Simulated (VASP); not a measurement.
# Ge2W (I4/mmm) in VASP: single point with r2SCAN

Aim: the single point of Ge2W with r2SCAN.

Program: VASP 6.6.1. These are calculated values, not measurements. Logs are shortened: lines on timing, memory, paths and dates and some standing lists are left out, and cuts for length are marked.

## (1) The cell of the first run

The structure is tetragonal, space group I4/mmm (No. 139). Conventional cell: a = 3.330 Å, b = 3.330 Å, c = 8.217 Å, α = 90.00°, β = 90.00°, γ = 90.00°. Ge (site symmetry 4mm) has 9 Ge at 2.66 to 3.33 Å and 5 W at 2.71 to 2.78 Å within 3.5 Å. Within 3.6 Å of W (site symmetry 4/mmm) lie 10 Ge at 2.71 to 2.78 Å and 4 W at 3.33 Å.

## (2) Single point, r2SCAN

POSCAR reads:

```
Ge2W
1.0
   -1.6650409000      1.6650409000      4.1084382800
    1.6650409000     -1.6650409000      4.1084382800
    1.6650409000      1.6650409000     -4.1084382800
Ge W
2 1
Direct
    0.3378999022      0.3378999022      0.0000000000
    0.6621000978      0.6621000978      0.0000000000
    0.0000000000      0.0000000000      0.0000000000
```

INCAR.step1 reads:

```
SYSTEM = Ge2W
PREC = Accurate ; ENCUT = 520
ISMEAR = -1 ; SIGMA = 0.1
LREAL = .False. ; LASPH = .True.
NELM = 80 ; NBANDS = 28
GGA = PE ; ALGO = Normal
EDIFF = 1E-4 ; LWAVE = .True.
LCHARG = .False.
```

INCAR.step2 reads:

```
SYSTEM = Ge2W
PREC = Accurate ; ENCUT = 520
EDIFF = 1E-6 ; ISMEAR = -1
SIGMA = 0.1 ; LREAL = .False.
LASPH = .True. ; NELM = 80
ALGO = Normal ; ISIF = 2
LWAVE = .False. ; LCHARG = .False.
METAGGA = R2SCAN ; LMIXTAU = .True.
NBANDS = 28 ; ISTART = 1
```

KPOINTS reads:

```
Automatic mesh
0
Gamma
  9 9 9
  0 0 0
```

Potentials or basis: VASP PAW PBE potentials, release 64 (Ge_d, W_sv).

Command:

```sh
cat potpaw_PBE.64/Ge_d/POTCAR potpaw_PBE.64/W_sv/POTCAR > POTCAR
cp INCAR.step1 INCAR
mpirun -np 1 vasp_std > vasp.out
cp INCAR.step2 INCAR
mpirun -np 1 vasp_std > vasp.out
```

OUTCAR:

```text
SYSTEM = Ge2W
   PREC = Accurate
   ENCUT = 520
   EDIFF = 1E-6
   ISMEAR = -1
   LREAL = .False.
   LASPH = .True.
   NELM = 80
   ISIF = 2
   METAGGA = R2SCAN
   ISTART = 1

 ion  position               nearest neighbor table
   1  0.338  0.338  0.000-   2 2.66   3 2.71   3 2.71   3 2.71   3 2.71   2 2.76   2 2.76   2 2.76
                             2 2.76   3 2.78
   2  0.662  0.662  0.000-   1 2.66   3 2.71   3 2.71   3 2.71   3 2.71   1 2.76   1 2.76   1 2.76
                             1 2.76   3 2.78
   3  0.000  0.000  0.000-   2 2.71   2 2.71   2 2.71   1 2.71   1 2.71   1 2.71   2 2.71   1 2.71
                             1 2.78   2 2.78

  LATTYP: Found a body centered tetragonal cell.
 ALAT       =     3.3300818000
 C/A-ratio  =     2.4674698862

  Lattice vectors:

 A1 = (  -1.6650409000,   1.6650409000,   4.1084382800)
 A2 = (   1.6650409000,  -1.6650409000,   4.1084382800)
 A3 = (   1.6650409000,   1.6650409000,  -4.1084382800)

Analysis of symmetry for initial positions (statically):
=====================================================================
 Subroutine PRICEL returns:
 Original cell was already a primitive cell.

 Routine SETGRP: Setting up the symmetry group for a
 body centered tetragonal supercell.

 Subroutine GETGRP returns: Found 16 space group operations
 (whereof 16 operations were pure point group operations)
 out of a pool of 16 trial point group operations.

The static configuration has the point symmetry D_4h.

Analysis of symmetry for dynamics (positions and initial velocities):
=====================================================================
 Subroutine PRICEL returns:
 Original cell was already a primitive cell.

 Routine SETGRP: Setting up the symmetry group for a
 body centered tetragonal supercell.

 Subroutine GETGRP returns: Found 16 space group operations
 (whereof 16 operations were pure point group operations)
 out of a pool of 16 trial point group operations.

The dynamic configuration has the point symmetry D_4h.

 Subroutine INISYM returns: Found 16 space group operations
 (whereof 16 operations are pure point group operations),
 and found     1 'primitive' translations

----------------------------------------------------------------------------------------

                                     Primitive cell

  volume of cell :      45.5603

  direct lattice vectors                    reciprocal lattice vectors
    -1.665040900  1.665040900  4.108438280     0.000000000  0.300292924  0.121700745
     1.665040900 -1.665040900  4.108438280     0.300292924  0.000000000  0.121700745
     1.665040900  1.665040900 -4.108438280     0.300292924  0.300292924  0.000000000

  length of vectors
     4.735397290  4.735397290  4.735397290     0.324016838  0.324016838  0.424678325

  position of ions in fractional coordinates (direct lattice)
     0.337899902  0.337899902  0.000000000
     0.662100098  0.662100098  0.000000000
     0.000000000  0.000000000  0.000000000

  ion indices of the primitive-cell ions
   primitive index   ion index
                 1           1
                 2           2
                 3           3

----------------------------------------------------------------------------------------

 KPOINTS: Automatic mesh

Automatic generation of k-mesh.
 Grid dimensions read from file:
 generate k-points for:    9    9    9

 Generating k-lattice:

  Cartesian coordinates                     Fractional coordinates (reciprocal lattice)
     0.000000000  0.033365880  0.013522305     0.111111111  0.000000000 -0.000000000
     0.033365880  0.000000000  0.013522305     0.000000000  0.111111111 -0.000000000
     0.033365880  0.033365880  0.000000000     0.000000000  0.000000000  0.111111111

  Length of vectors
     0.036001871  0.036001871  0.047186481

  Shift w.r.t. Gamma in fractional coordinates (k-lattice)
     0.000000000  0.000000000  0.000000000

 Subroutine IBZKPT returns following result:
 ===========================================

 Found     75 irreducible k-points:

 Following reciprocal coordinates:
            Coordinates               Weight
  0.000000  0.000000  0.000000      1.000000
  0.111111  0.000000 -0.000000      8.000000
  0.222222  0.000000 -0.000000      8.000000
  0.333333  0.000000 -0.000000      8.000000
  0.444444  0.000000 -0.000000      8.000000
  0.111111  0.111111 -0.000000      8.000000
[... 16 lines left out ...]
 -0.333333  0.333333  0.000000      4.000000
  0.444444  0.444444 -0.000000      8.000000
 [... further k-points ...]
   k-points           NKPTS =     75   k-points in BZ     NKDIM =     75   number of bands    NBANDS=     28
   number of dos      NEDOS =    301   number of ions     NIONS =      3
   total plane-waves  NPLWV =  46656
   dimension x,y,z NGX =    36 NGY =   36 NGZ =   36
   dimension x,y,z NGXF=    72 NGYF=   72 NGZF=   72
   ions per type =               2   1
   NGX,Y,Z   is equivalent  to a cutoff of  12.64, 12.64, 12.64 a.u.
   NGXF,Y,Z  is equivalent  to a cutoff of  25.28, 25.28, 25.28 a.u.
 SYSTEM =  Ge2W
   PREC   = accura    normal or accurate (medium, high low for compatibility)
   ISTART =      1    job   : 0-new  1-cont  2-samecut
   ICHARG =      0    charge: 1-file 2-atom 10-const
   ISPIN  =      1    spin polarized calculation?
   LNONCOLLINEAR =      F non collinear calculations
   LSORBIT =      F    spin-orbit coupling
   LASPH  =      T    aspherical Exc in radial PAW
   ENCUT  =  520.0 eV  38.22 Ry    6.18 a.u.   8.80  8.80  8.80*2*pi/ulx,y,z
   NELM   =     80;   NELMIN=  2; NELMDL=  0     # of ELM steps
   EDIFF  = 0.1E-05   stopping-criterion for ELM
   LREAL  =      F    real-space projection
   EDIFFG = 0.1E-04   stopping-criterion for IOM
   NSW    =      0    number of steps for IOM
   IBRION =     -1    ionic relax: 0-MD 1-quasi-New 2-CG
   NFREE  =      0    steps in history (QN), initial steepest desc. (CG)
   ISIF   =      2    stress and relaxation
   ISYM   =      2    0-nonsym 1-usesym 2-fastsym
   POTIM  = 0.5000    time-step for ionic-motion
   TEBEG  =    0.0;   TEEND  =   0.0 temperature during run
   PSTRESS=    0.0 pullay stress
   NELECT =      42.0000    total number of electrons
   NUPDOWN=      -1.0000    fix difference up-down
   EMIN   =  10.00;   EMAX   =-10.00  energy-range for DOS
   EFERMI =   0.00;   METHOD = LEGACY
   ISMEAR =    -1;   SIGMA  =   0.10  broadening in eV -4-tet -1-fermi 0-gaus
   EFERMI_NEDOS =   21; number of points for ismear=-14 and -15
   IALGO  =     38    algorithm
   IMIX   =      4    mixing-type and parameters
     AMIX     =   0.40;   BMIX     =  1.00
     AMIX_MAG =   1.60;   BMIX_MAG =  1.00
  volume/ion in A,a.u.               =      15.19       102.49
  Fermi-wavevector in a.u.,A,eV,Ry     =   1.593293  3.010888 34.539527  2.538584
  Thomas-Fermi vector in A             =   2.691546
   LORBIT       =      0    0 simple, 1 ext, 2 COOP (PROOUT), +10 PAW based schemes
   METAGGA = R2SCAN    functional components
   LHFCALC =     F    Hartree Fock is set to
   AEXX    =    0.0000 exact exchange contribution
   IVDW    =     0    specifies the selected vdW correction
   LEPSILON=     F    determine dielectric tensor
   LRPA    =     F    only Hartree local field effects (RPA)
 non-spin polarized calculation
  energy-cutoff  :      520.00
  volume of cell :       45.56
 maximum number of plane-waves:      1243
   NGX = 17   NGY = 17   NGZ = 17

 number of electron      41.9999994 magnetization

 Free energy of the ion-electron system (eV)
  ---------------------------------------------------
  ext. energy  EPLUGINS =         0.00000000
  ---------------------------------------------------
  free energy    TOTEN  =       -78.74031212 eV

  energy without entropy =      -78.71749042  energy(sigma->0) =      -78.72890127

 E-fermi :  10.1025     XC(G=0): -14.2638

 val. band max:       10.0620676870   @ k =  -0.1111   0.4444   0.1111
 cond. band min:      10.1048912113   @ k =  -0.3333   0.3333   0.3333
 fundamental gap:      0.0428235243
 Fermi energy:        10.1025129956

 k-point     1 :       0.0000    0.0000    0.0000
  band No.  band energies     occupation
      1     -65.9302      2.00000
      2     -29.5083      2.00000
      3     -29.4987      2.00000
      4     -29.4987      2.00000
      5     -15.5077      2.00000
      6     -15.4993      2.00000
[... 20 lines left out ...]
     27      15.6317      0.00000
     28      15.6317      0.00000

 k-point     2 :       0.1111    0.0000   -0.0000
  band No.  band energies     occupation
      1     -65.9296      2.00000
      2     -29.5171      2.00000
      3     -29.5066      2.00000
      4     -29.4970      2.00000
      5     -15.5091      2.00000
      6     -15.4959      2.00000
[... 20 lines left out ...]
     27      15.7208      0.00000
     28      17.2100      0.00000

 k-point     3 :       0.2222    0.0000   -0.0000
  band No.  band energies     occupation
      1     -65.9281      2.00000
      2     -29.5635      2.00000
      3     -29.5026      2.00000
      4     -29.4928      2.00000
      5     -15.5144      2.00000
      6     -15.5021      2.00000
[... 20 lines left out ...]
     27      16.5290      0.00000
     28      19.5955      0.00000

 k-point     4 :       0.3333    0.0000   -0.0000
  band No.  band energies     occupation
      1     -65.9264      2.00000
      2     -29.6157      2.00000
      3     -29.4979      2.00000
      4     -29.4880      2.00000
      5     -15.5244      2.00000
      6     -15.5136      2.00000
[... 578 lines left out ...]
     27      15.3482      0.00000
     28      18.2492      0.00000

 k-point    23 :      -0.3333    0.3333    0.0000
  band No.  band energies     occupation
      1     -65.9226      2.00000
      2     -29.6027      2.00000
      3     -29.5994      2.00000
      4     -29.4863      2.00000
      5     -15.5521      2.00000
      6     -15.4867      2.00000
[... 20 lines left out ...]
     27      14.5410      0.00000
     28      17.8914      0.00000

 k-point    24 :       0.4444    0.4444   -0.0000
  band No.  band energies     occupation
      1     -65.9204      2.00000
      2     -29.6293      2.00000
      3     -29.6291      2.00000
      4     -29.4809      2.00000
      5     -15.5256      2.00000
      6     -15.5156      2.00000
[... 20 lines left out ...]
     27      16.0115      0.00000
     28      17.1501      0.00000

 [... further k-points ...]
[... 5 lines left out ...]
  --------------------------------------------------------------------------------------
  -------------------------------------------------------------------------------------
  Total       -0.3313011     -0.3313011     -0.4534267      0.0000000      0.0000000      0.0000000
  in kB      -11.6505636    -11.6505636    -15.9452410      0.0000000      0.0000000      0.0000000
  external PRESSURE =     -13.0821227 kB  Pullay stress =       0.0000000 kB

 VOLUME and BASIS-vectors are now :
 -----------------------------------------------------------------------------
  energy-cutoff  :      520.00
  volume of cell :       45.56
      direct lattice vectors                 reciprocal lattice vectors
    -1.665040900  1.665040900  4.108438280     0.000000000  0.300292924  0.121700745
     1.665040900 -1.665040900  4.108438280     0.300292924  0.000000000  0.121700745
     1.665040900  1.665040900 -4.108438280     0.300292924  0.300292924  0.000000000

 POSITION                                       TOTAL-FORCE (eV/Angst)
 -----------------------------------------------------------------------------------
      0.00000      0.00000      2.77648         0.000000      0.000000     -0.015803
      0.00000      0.00000      5.44039        -0.000000     -0.000000      0.015803
      0.00000      0.00000      0.00000        -0.000000     -0.000000     -0.000000
 -----------------------------------------------------------------------------------
    total drift:                               -0.000000     -0.000000      0.000000

  FREE ENERGIE OF THE ION-ELECTRON SYSTEM (eV)
  ---------------------------------------------------
  free  energy   TOTEN  =       -78.7403121174 eV

  energy  without entropy=      -78.7174904155  energy(sigma->0) =      -78.72890127
```

Wall time 2.7 min (1 thread of Intel Xeon 6975P-C (Granite Rapids), shared host); peak memory 0.27 GiB.

What came out:

```yaml
Free_energy: -78.7403 eV
Pressure: -1.3 GPa
Largest_force: 0.016 eV/Å
Band_gap_on_the_k_mesh: zero (band 21 reaches 10.75 eV, above the bottom of band 22 at 9.73 eV)
```

Forces on the atoms (eV/Å):
```
Ge   0.000  0.000 -0.016
Ge   0.000  0.000  0.016
W    0.000  0.000  0.000
```

Stress tensor (GPa, compression positive):
```
-1.17  0.00  0.00
 0.00 -1.17  0.00
 0.00  0.00 -1.59
```

Levels at points of the mesh, in eV from the Fermi level:
```tsv
k point	band 18	band 19	band 20	band 21	band 22	band 23	band 24	band 25
(0.00, 0.00, 0.00)	-2.90	-2.70	-2.70	0.62	2.46	3.30	3.30	4.20
```

Caveat: the PAW data sets were made with another functional, which shifts forces and pressure a little; spin-orbit coupling is left out, which moves the levels of the heavy elements.
